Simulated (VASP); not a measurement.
# MgH2Se2O8 (P2_1/c) in VASP: electric field gradients with r2SCAN

Aim: the electric field gradients of MgH2Se2O8 with r2SCAN.

Program: VASP 6.6.1. These are calculated values, not measurements. Logs are shortened: lines on timing, memory, paths and dates and some standing lists are left out, and cuts for length are marked.

### 1 Starting point

It takes space group P2_1/c (No. 14, monoclinic). The conventional cell has a = 5.212 Å, b = 8.691 Å, c = 8.573 Å, α = 90.00°, β = 118.47°, γ = 90.00°. Mg (site symmetry -1) is surrounded by 6 O at 2.09 to 2.15 Å. Around H (site symmetry 1) lie 1 O at 1.01 Å. Around Se (site symmetry 1) lie 4 O at 1.64 to 1.74 Å. O (site symmetry 1) has 1 H at 1.01 Å as nearest neighbours. Around O (site symmetry 1) lie 1 Se at 1.65 Å. O (site symmetry 1) is surrounded by 1 Se at 1.64 Å. O (site symmetry 1) has 1 H at 1.65 Å and 1 Se at 1.66 Å as nearest neighbours.

The cell comes from a database or a generator and needn't be the stable form of this composition.

### 2 Electric field gradients, r2SCAN

POSCAR

```
MgH2Se2O8
1.0
    5.2122030000      0.0000000000      0.0000000000
    0.0000000000      8.6906190000      0.0000000000
   -4.0866610000      0.0000000000      7.5359960000
Mg H Se O
2 4 4 16
Direct
    0.0000000000      0.0000000000      0.0000000000
    0.0000000000      0.5000000000      0.5000000000
    0.5612214523      0.9862373678      0.3461822348
    0.4387785477      0.4862373678      0.1538177652
    0.4387785477      0.0137626322      0.6538177652
    0.5612214523      0.5137626322      0.8461822348
    0.3346368936      0.8185924561      0.7851439320
    0.6653631064      0.3185924561      0.7148560680
    0.3346368936      0.6814075439      0.2851439320
    0.6653631064      0.1814075439      0.2148560680
    0.6898521109      0.0802125761      0.3970611474
    0.3101478891      0.5802125761      0.1029388526
    0.3436152592      0.3514004996      0.5432256921
    0.6563847408      0.8514004996      0.9567743079
    0.6563847408      0.6485995004      0.4567743079
    0.3436152592      0.1485995004      0.0432256921
    0.9405008156      0.3679661262      0.6837488188
    0.0594991844      0.8679661262      0.8162511812
    0.0594991844      0.6320338738      0.3162511812
    0.9405008156      0.1320338738      0.1837488188
    0.6960031835      0.1365930578      0.7799782116
    0.3039968165      0.6365930578      0.7200217884
    0.3039968165      0.8634069422      0.2200217884
    0.6960031835      0.3634069422      0.2799782116
    0.6898521109      0.4197874239      0.8970611474
    0.3101478891      0.9197874239      0.6029388526
```

INCAR.step1

```
ALGO = Normal
EDIFF = 1E-4
ENCUT = 520
GGA = PE
ISMEAR = -1
LASPH = True
LCHARG = False
LREAL = Auto
LWAVE = True
NBANDS = 83
NELM = 100
PREC = Accurate
SIGMA = 0.02
```

INCAR.step2

```
ALGO = Normal
EDIFF = 1E-8
ENCUT = 520
ISIF = 2
ISMEAR = -1
ISTART = 1
LASPH = True
LCHARG = False
LEFG = True
LMIXTAU = True
LREAL = Auto
LWAVE = False
METAGGA = R2SCAN
NBANDS = 83
NELM = 100
PREC = Accurate
SIGMA = 0.02
```

KPOINTS

```
k-points
0
Gamma
  5 3 3
```

Potentials or basis: VASP PAW PBE potentials, release 64 (Mg, H, Se, O).

On the command line:

```bash
$ cat potpaw_PBE.64/Mg/POTCAR potpaw_PBE.64/H/POTCAR potpaw_PBE.64/Se/POTCAR potpaw_PBE.64/O/POTCAR > POTCAR
$ cp INCAR.step1 INCAR
$ mpirun -np 1 vasp_std > vasp.out
$ cp INCAR.step2 INCAR
$ mpirun -np 1 vasp_std > vasp.out
```

OUTCAR:

```text
EDIFF = 1E-8
   ENCUT = 520
   ISIF = 2
   ISMEAR = -1
   ISTART = 1
   LASPH = True
   LREAL = Auto
   METAGGA = R2SCAN
   NELM = 100
   PREC = Accurate

 ion  position               nearest neighbor table
   1  0.000  0.000  0.000-  18 2.09  20 2.09  14 2.09  16 2.09  21 2.15  23 2.15
   2  0.000  0.500  0.500-  17 2.09  19 2.09  13 2.09  15 2.09  22 2.15  24 2.15
   3  0.561  0.986  0.346-  11 1.01
   4  0.439  0.486  0.154-  12 1.01
   5  0.439  0.014  0.654-  26 1.01
   6  0.561  0.514  0.846-  25 1.01
   7  0.335  0.819  0.785-  18 1.64  14 1.65  22 1.66  26 1.74
   8  0.665  0.319  0.715-  17 1.64  13 1.65  21 1.66  25 1.74
   9  0.335  0.681  0.285-  19 1.64  15 1.65  23 1.66  12 1.74
  10  0.665  0.181  0.215-  20 1.64  16 1.65  24 1.66  11 1.74
  11  0.690  0.080  0.397-   3 1.01  10 1.74
  12  0.310  0.580  0.103-   4 1.01   9 1.74
  13  0.344  0.351  0.543-   8 1.65   2 2.09
  14  0.656  0.851  0.957-   7 1.65   1 2.09
  15  0.656  0.649  0.457-   9 1.65   2 2.09
  16  0.344  0.149  0.043-  10 1.65   1 2.09
[... 8 lines left out ...]
  25  0.690  0.420  0.897-   6 1.01   8 1.74
  26  0.310  0.920  0.603-   5 1.01   7 1.74

  LATTYP: Found a simple monoclinic cell.
 ALAT       =     5.2122030000
 B/A-ratio  =     1.6673600395
 C/A-ratio  =     1.4618742447
 COS(beta)  =    -0.1477169626

  Lattice vectors:

 A1 = (   5.2122030000,   0.0000000000,   0.0000000000)
 A2 = (   0.0000000000,  -8.6906190000,   0.0000000000)
 A3 = (  -1.1255420000,   0.0000000000,  -7.5359960000)

Analysis of symmetry for initial positions (statically):
=====================================================================
 Subroutine PRICEL returns:
 Original cell was already a primitive cell.

 Routine SETGRP: Setting up the symmetry group for a
 simple monoclinic supercell.

 Subroutine GETGRP returns: Found  4 space group operations
 (whereof  2 operations were pure point group operations)
 out of a pool of  4 trial point group operations.

The static configuration has the point symmetry S_2 .
 The point group associated with its full space group is C_2h.

Analysis of symmetry for dynamics (positions and initial velocities):
=====================================================================
 Subroutine PRICEL returns:
 Original cell was already a primitive cell.

 Routine SETGRP: Setting up the symmetry group for a
 simple monoclinic supercell.

 Subroutine GETGRP returns: Found  4 space group operations
 (whereof  2 operations were pure point group operations)
 out of a pool of  4 trial point group operations.

The dynamic configuration has the point symmetry S_2 .
 The point group associated with its full space group is C_2h.

 Subroutine INISYM returns: Found  4 space group operations
 (whereof  2 operations are pure point group operations),
 and found     1 'primitive' translations

----------------------------------------------------------------------------------------

                                     Primitive cell

  volume of cell :     341.3600

  direct lattice vectors                    reciprocal lattice vectors
     5.212203000  0.000000000  0.000000000     0.191857455  0.000000000  0.104041507
     0.000000000  8.690619000  0.000000000     0.000000000  0.115066602  0.000000000
    -4.086661000  0.000000000  7.535996000     0.000000000  0.000000000  0.132696461

  length of vectors
     5.212203000  8.690619000  8.572749491     0.218251960  0.115066602  0.132696461

  position of ions in fractional coordinates (direct lattice)
     0.000000000  0.000000000  0.000000000
     1.000000000  0.500000000  0.500000000
     0.561221452  0.986237368  0.346182235
     0.438778548  0.486237368  0.153817765
     0.438778548  0.013762632  0.653817765
     0.561221452  0.513762632  0.846182235
[... 18 lines left out ...]
     0.689852111  0.419787424  0.897061147
     0.310147889  0.919787424  0.602938853

  ion indices of the primitive-cell ions
[... 94 lines left out ...]
   IBRION =     -1    ionic relax: 0-MD 1-quasi-New 2-CG
   NFREE  =      0    steps in history (QN), initial steepest desc. (CG)
   ISIF   =      2    stress and relaxation
   ISYM   =      2    0-nonsym 1-usesym 2-fastsym
   POTIM  = 0.5000    time-step for ionic-motion
   TEBEG  =    0.0;   TEEND  =   0.0 temperature during run
   PSTRESS=    0.0 pullay stress
   NELECT =     128.0000    total number of electrons
   NUPDOWN=      -1.0000    fix difference up-down
   EMIN   =  10.00;   EMAX   =-10.00  energy-range for DOS
   EFERMI =   0.00;   METHOD = LEGACY
   ISMEAR =    -1;   SIGMA  =   0.02  broadening in eV -4-tet -1-fermi 0-gaus
   EFERMI_NEDOS =   21; number of points for ismear=-14 and -15
   IALGO  =     38    algorithm
   IMIX   =      4    mixing-type and parameters
     AMIX     =   0.40;   BMIX     =  1.00
     AMIX_MAG =   1.60;   BMIX_MAG =  1.00
  volume/ion in A,a.u.               =      13.13        88.60
  Fermi-wavevector in a.u.,A,eV,Ry     =   1.180522  2.230862 18.961503  1.393631
  Thomas-Fermi vector in A             =   2.316812
   LORBIT       =      0    0 simple, 1 ext, 2 COOP (PROOUT), +10 PAW based schemes
   METAGGA = R2SCAN    functional components
   LHFCALC =     F    Hartree Fock is set to
   AEXX    =    0.0000 exact exchange contribution
   IVDW    =     0    specifies the selected vdW correction
   LEPSILON=     F    determine dielectric tensor
   LRPA    =     F    only Hartree local field effects (RPA)
 non-spin polarized calculation
  energy-cutoff  :      520.00
  volume of cell :      341.36
 maximum number of plane-waves:      9205
   NGX = 19   NGY = 33   NGZ = 31

 number of electron     127.9999991 magnetization

 Free energy of the ion-electron system (eV)
  ---------------------------------------------------
  ext. energy  EPLUGINS =         0.00000000
  ---------------------------------------------------
  free energy    TOTEN  =      -204.40625414 eV

  energy without entropy =     -204.40625414  energy(sigma->0) =     -204.40625414

 E-fermi :  -0.9334     XC(G=0):  -9.1060

 val. band max:       -1.3429384610   @ k =   0.0000   0.0000   0.0000
 cond. band min:       2.6832327476   @ k =   0.0000   0.0000   0.0000
 fundamental gap:      4.0261712086
 Fermi energy:        -0.9334466427

 k-point     1 :       0.0000    0.0000    0.0000
  band No.  band energies     occupation
      1     -23.3922      2.00000
      2     -23.2567      2.00000
      3     -23.1490      2.00000
      4     -23.1085      2.00000
      5     -20.8680      2.00000
      6     -20.7915      2.00000
[... 1253 lines left out ...]
     75       7.0698      0.00000
     76       7.2108      0.00000
 [bands above 76 left out]

------------------------ aborting loop because EDIFF is reached ----------------------------------------

  FORCE on cell =-STRESS in cart. coord.  units (eV):
  Direction    XX          YY          ZZ          XY          YZ          ZX
  --------------------------------------------------------------------------------------
  -------------------------------------------------------------------------------------
  Total       -8.5382188     -9.3093884     -8.5135066      0.0000000      0.0000000     -0.4090974
  in kB      -40.0742284    -43.6937220    -39.9582416      0.0000000      0.0000000     -1.9201033
  external PRESSURE =     -41.2420640 kB  Pullay stress =       0.0000000 kB

 VOLUME and BASIS-vectors are now :
 -----------------------------------------------------------------------------
  energy-cutoff  :      520.00
  volume of cell :      341.36
      direct lattice vectors                 reciprocal lattice vectors
     5.212203000  0.000000000  0.000000000     0.191857455  0.000000000  0.104041507
     0.000000000  8.690619000  0.000000000     0.000000000  0.115066602  0.000000000
    -4.086661000  0.000000000  7.535996000     0.000000000  0.000000000  0.132696461

 POSITION                                       TOTAL-FORCE (eV/Angst)
 -----------------------------------------------------------------------------------
      0.00000      0.00000      0.00000        -0.000000      0.000000      0.000000
     -2.04333      4.34531      3.76800        -0.000000      0.000000      0.000000
      1.51047      8.57101      2.60883         0.107213      0.207688      0.141553
      1.65840      4.22570      1.15917        -0.107213      0.207688     -0.141553
     -0.38493      0.11961      4.92717        -0.107213     -0.207688     -0.141553
     -0.53286      4.46492      6.37683         0.107213     -0.207688      0.141553
[... 18 lines left out ...]
     -0.07034      3.64821      6.76025         0.000943     -0.009618     -0.515980
     -0.84745      7.99352      4.54374        -0.000943     -0.009618      0.515980
 -----------------------------------------------------------------------------------
    total drift:                                0.000000      0.000000     -0.000000

  FREE ENERGIE OF THE ION-ELECTRON SYSTEM (eV)
  ---------------------------------------------------
  free  energy   TOTEN  =      -204.4062541406 eV

  energy  without entropy=     -204.4062541405  energy(sigma->0) =     -204.40625414

 Electric field gradients (V/A^2)
---------------------------------------------------------------------
 ion       V_xx      V_yy      V_zz      V_xy      V_xz      V_yz
---------------------------------------------------------------------
   1      -2.360     0.257     2.103    -0.652     1.260    -4.473
   2      -2.360     0.257     2.103     0.652     1.260     4.473
   3      -6.778    12.534    -5.756    15.598     5.468    10.153
   4      -6.778    12.534    -5.756   -15.598     5.468   -10.153
   5      -6.778    12.534    -5.756    15.598     5.468    10.153
   6      -6.778    12.534    -5.756   -15.598     5.468   -10.153
[... 18 lines left out ...]
  25     -86.655    27.660    58.995  -117.086   -57.065    57.254
  26     -86.655    27.660    58.995   117.086   -57.065   -57.254
---------------------------------------------------------------------

 Electric field gradients after diagonalization (V/A^2)
 (convention: |V_zz| > |V_xx| > |V_yy|)
----------------------------------------------------------------------
 ion       V_xx      V_yy      V_zz     asymmetry (V_yy - V_xx)/ V_zz
----------------------------------------------------------------------
   1      -3.479    -2.499     5.978       0.164
   2      -3.479    -2.499     5.978       0.164
   3     -15.471   -10.008    25.479       0.214
   4     -15.471   -10.008    25.479       0.214
   5     -15.471   -10.008    25.479       0.214
   6     -15.471   -10.008    25.479       0.214
[... 18 lines left out ...]
  25    -161.449    -0.341   161.790       0.996
  26    -161.449    -0.341   161.790       0.996
----------------------------------------------------------------------

           NMR quadrupolar parameters

 Cq : quadrupolar parameter    Cq=e*Q*V_zz/h
 eta: asymmetry parameters     (V_yy - V_xx)/ V_zz
 Q  : nuclear electric quadrupole moment in mb (millibarn)
----------------------------------------------------------------------
 ion       Cq(MHz)       eta       Q (mb)
----------------------------------------------------------------------
   1       0.014       0.164       1.000
   2       0.014       0.164       1.000
   3       0.062       0.214       1.000
   4       0.062       0.214       1.000
   5       0.062       0.214       1.000
   6       0.062       0.214       1.000
[... 18 lines left out ...]
  25       0.391       0.996       1.000
  26       0.391       0.996       1.000
----------------------------------------------------------------------
```

It took 35 min on 1 thread of Intel Xeon Platinum 8488C (Sapphire Rapids), shared host; peak memory 0.63 GiB.

Results:

```
Free energy            : -204.4063 eV
Pressure               : -4.1 GPa
Largest force          : 0.516 eV/Å
Band gap on the k mesh : 4.03 eV, direct
```

Forces in eV/Å, atoms in the order of the input:
```
Mg   0.000  0.000  0.000
Mg   0.000  0.000  0.000
H    0.107  0.208  0.142
H   -0.107  0.208 -0.142
H   -0.107 -0.208 -0.142
H    0.107 -0.208  0.142
Se  -0.012 -0.061 -0.095
Se   0.012 -0.061  0.095
Se  -0.012  0.061 -0.095
Se   0.012  0.061  0.095
O    0.001  0.010 -0.516
O   -0.001  0.010  0.516
O    0.162  0.030  0.337
O   -0.162  0.030 -0.337
O   -0.162 -0.030 -0.337
O    0.162 -0.030  0.337
O   -0.360 -0.029 -0.047
O    0.360 -0.029  0.047
O    0.360  0.029  0.047
O   -0.360  0.029 -0.047
O    0.045  0.356 -0.032
O   -0.045  0.356  0.032
O   -0.045 -0.356  0.032
O    0.045 -0.356 -0.032
O    0.001 -0.010 -0.516
O   -0.001 -0.010  0.516
```

Levels at points of the mesh, in eV from the valence-band top:
| k point | band 60 | band 61 | band 62 | band 63 | band 64 | band 65 | band 66 | band 67 | band 68 | band 69 |
| --- | --- | --- | --- | --- | --- | --- | --- | --- | --- | --- |
| (0.00, 0.00, 0.00) | -0.35 | -0.35 | -0.33 | -0.19 | 0.00 | 4.03 | 5.20 | 5.34 | 5.37 | 7.69 |

Electric field gradients, principal values (V/Å²):
| atom | Vxx | Vyy | Vzz |
| --- | --- | --- | --- |
| 1 Mg | -2.499 | -3.479 | 5.978 |
| 2 Mg | -2.499 | -3.479 | 5.978 |
| 3 H | -10.008 | -15.471 | 25.479 |
| 4 H | -10.008 | -15.471 | 25.479 |
| 5 H | -10.008 | -15.471 | 25.479 |
| 6 H | -10.008 | -15.471 | 25.479 |
| 7 Se | -23.819 | -53.118 | 76.937 |
| 8 Se | -23.819 | -53.118 | 76.937 |
| 9 Se | -23.819 | -53.118 | 76.937 |
| 10 Se | -23.819 | -53.118 | 76.937 |
| 11 O | -0.341 | -161.449 | 161.790 |
| 12 O | -0.341 | -161.449 | 161.790 |
| 13 O | -80.269 | -108.367 | 188.636 |
| 14 O | -80.269 | -108.367 | 188.636 |
| 15 O | -80.269 | -108.367 | 188.636 |
| 16 O | -80.269 | -108.367 | 188.636 |
| 17 O | -91.208 | -98.453 | 189.661 |
| 18 O | -91.208 | -98.453 | 189.661 |
| 19 O | -91.208 | -98.453 | 189.661 |
| 20 O | -91.208 | -98.453 | 189.661 |
| 21 O | -70.678 | -115.673 | 186.350 |
| 22 O | -70.678 | -115.673 | 186.350 |
| 23 O | -70.678 | -115.673 | 186.350 |
| 24 O | -70.678 | -115.673 | 186.350 |
| 25 O | -0.341 | -161.449 | 161.790 |
| 26 O | -0.341 | -161.449 | 161.790 |

Caveat: the PAW data sets were made with another functional, which shifts forces and pressure a little; an odd mesh through Γ misses points on the zone boundary, where band edges often lie.
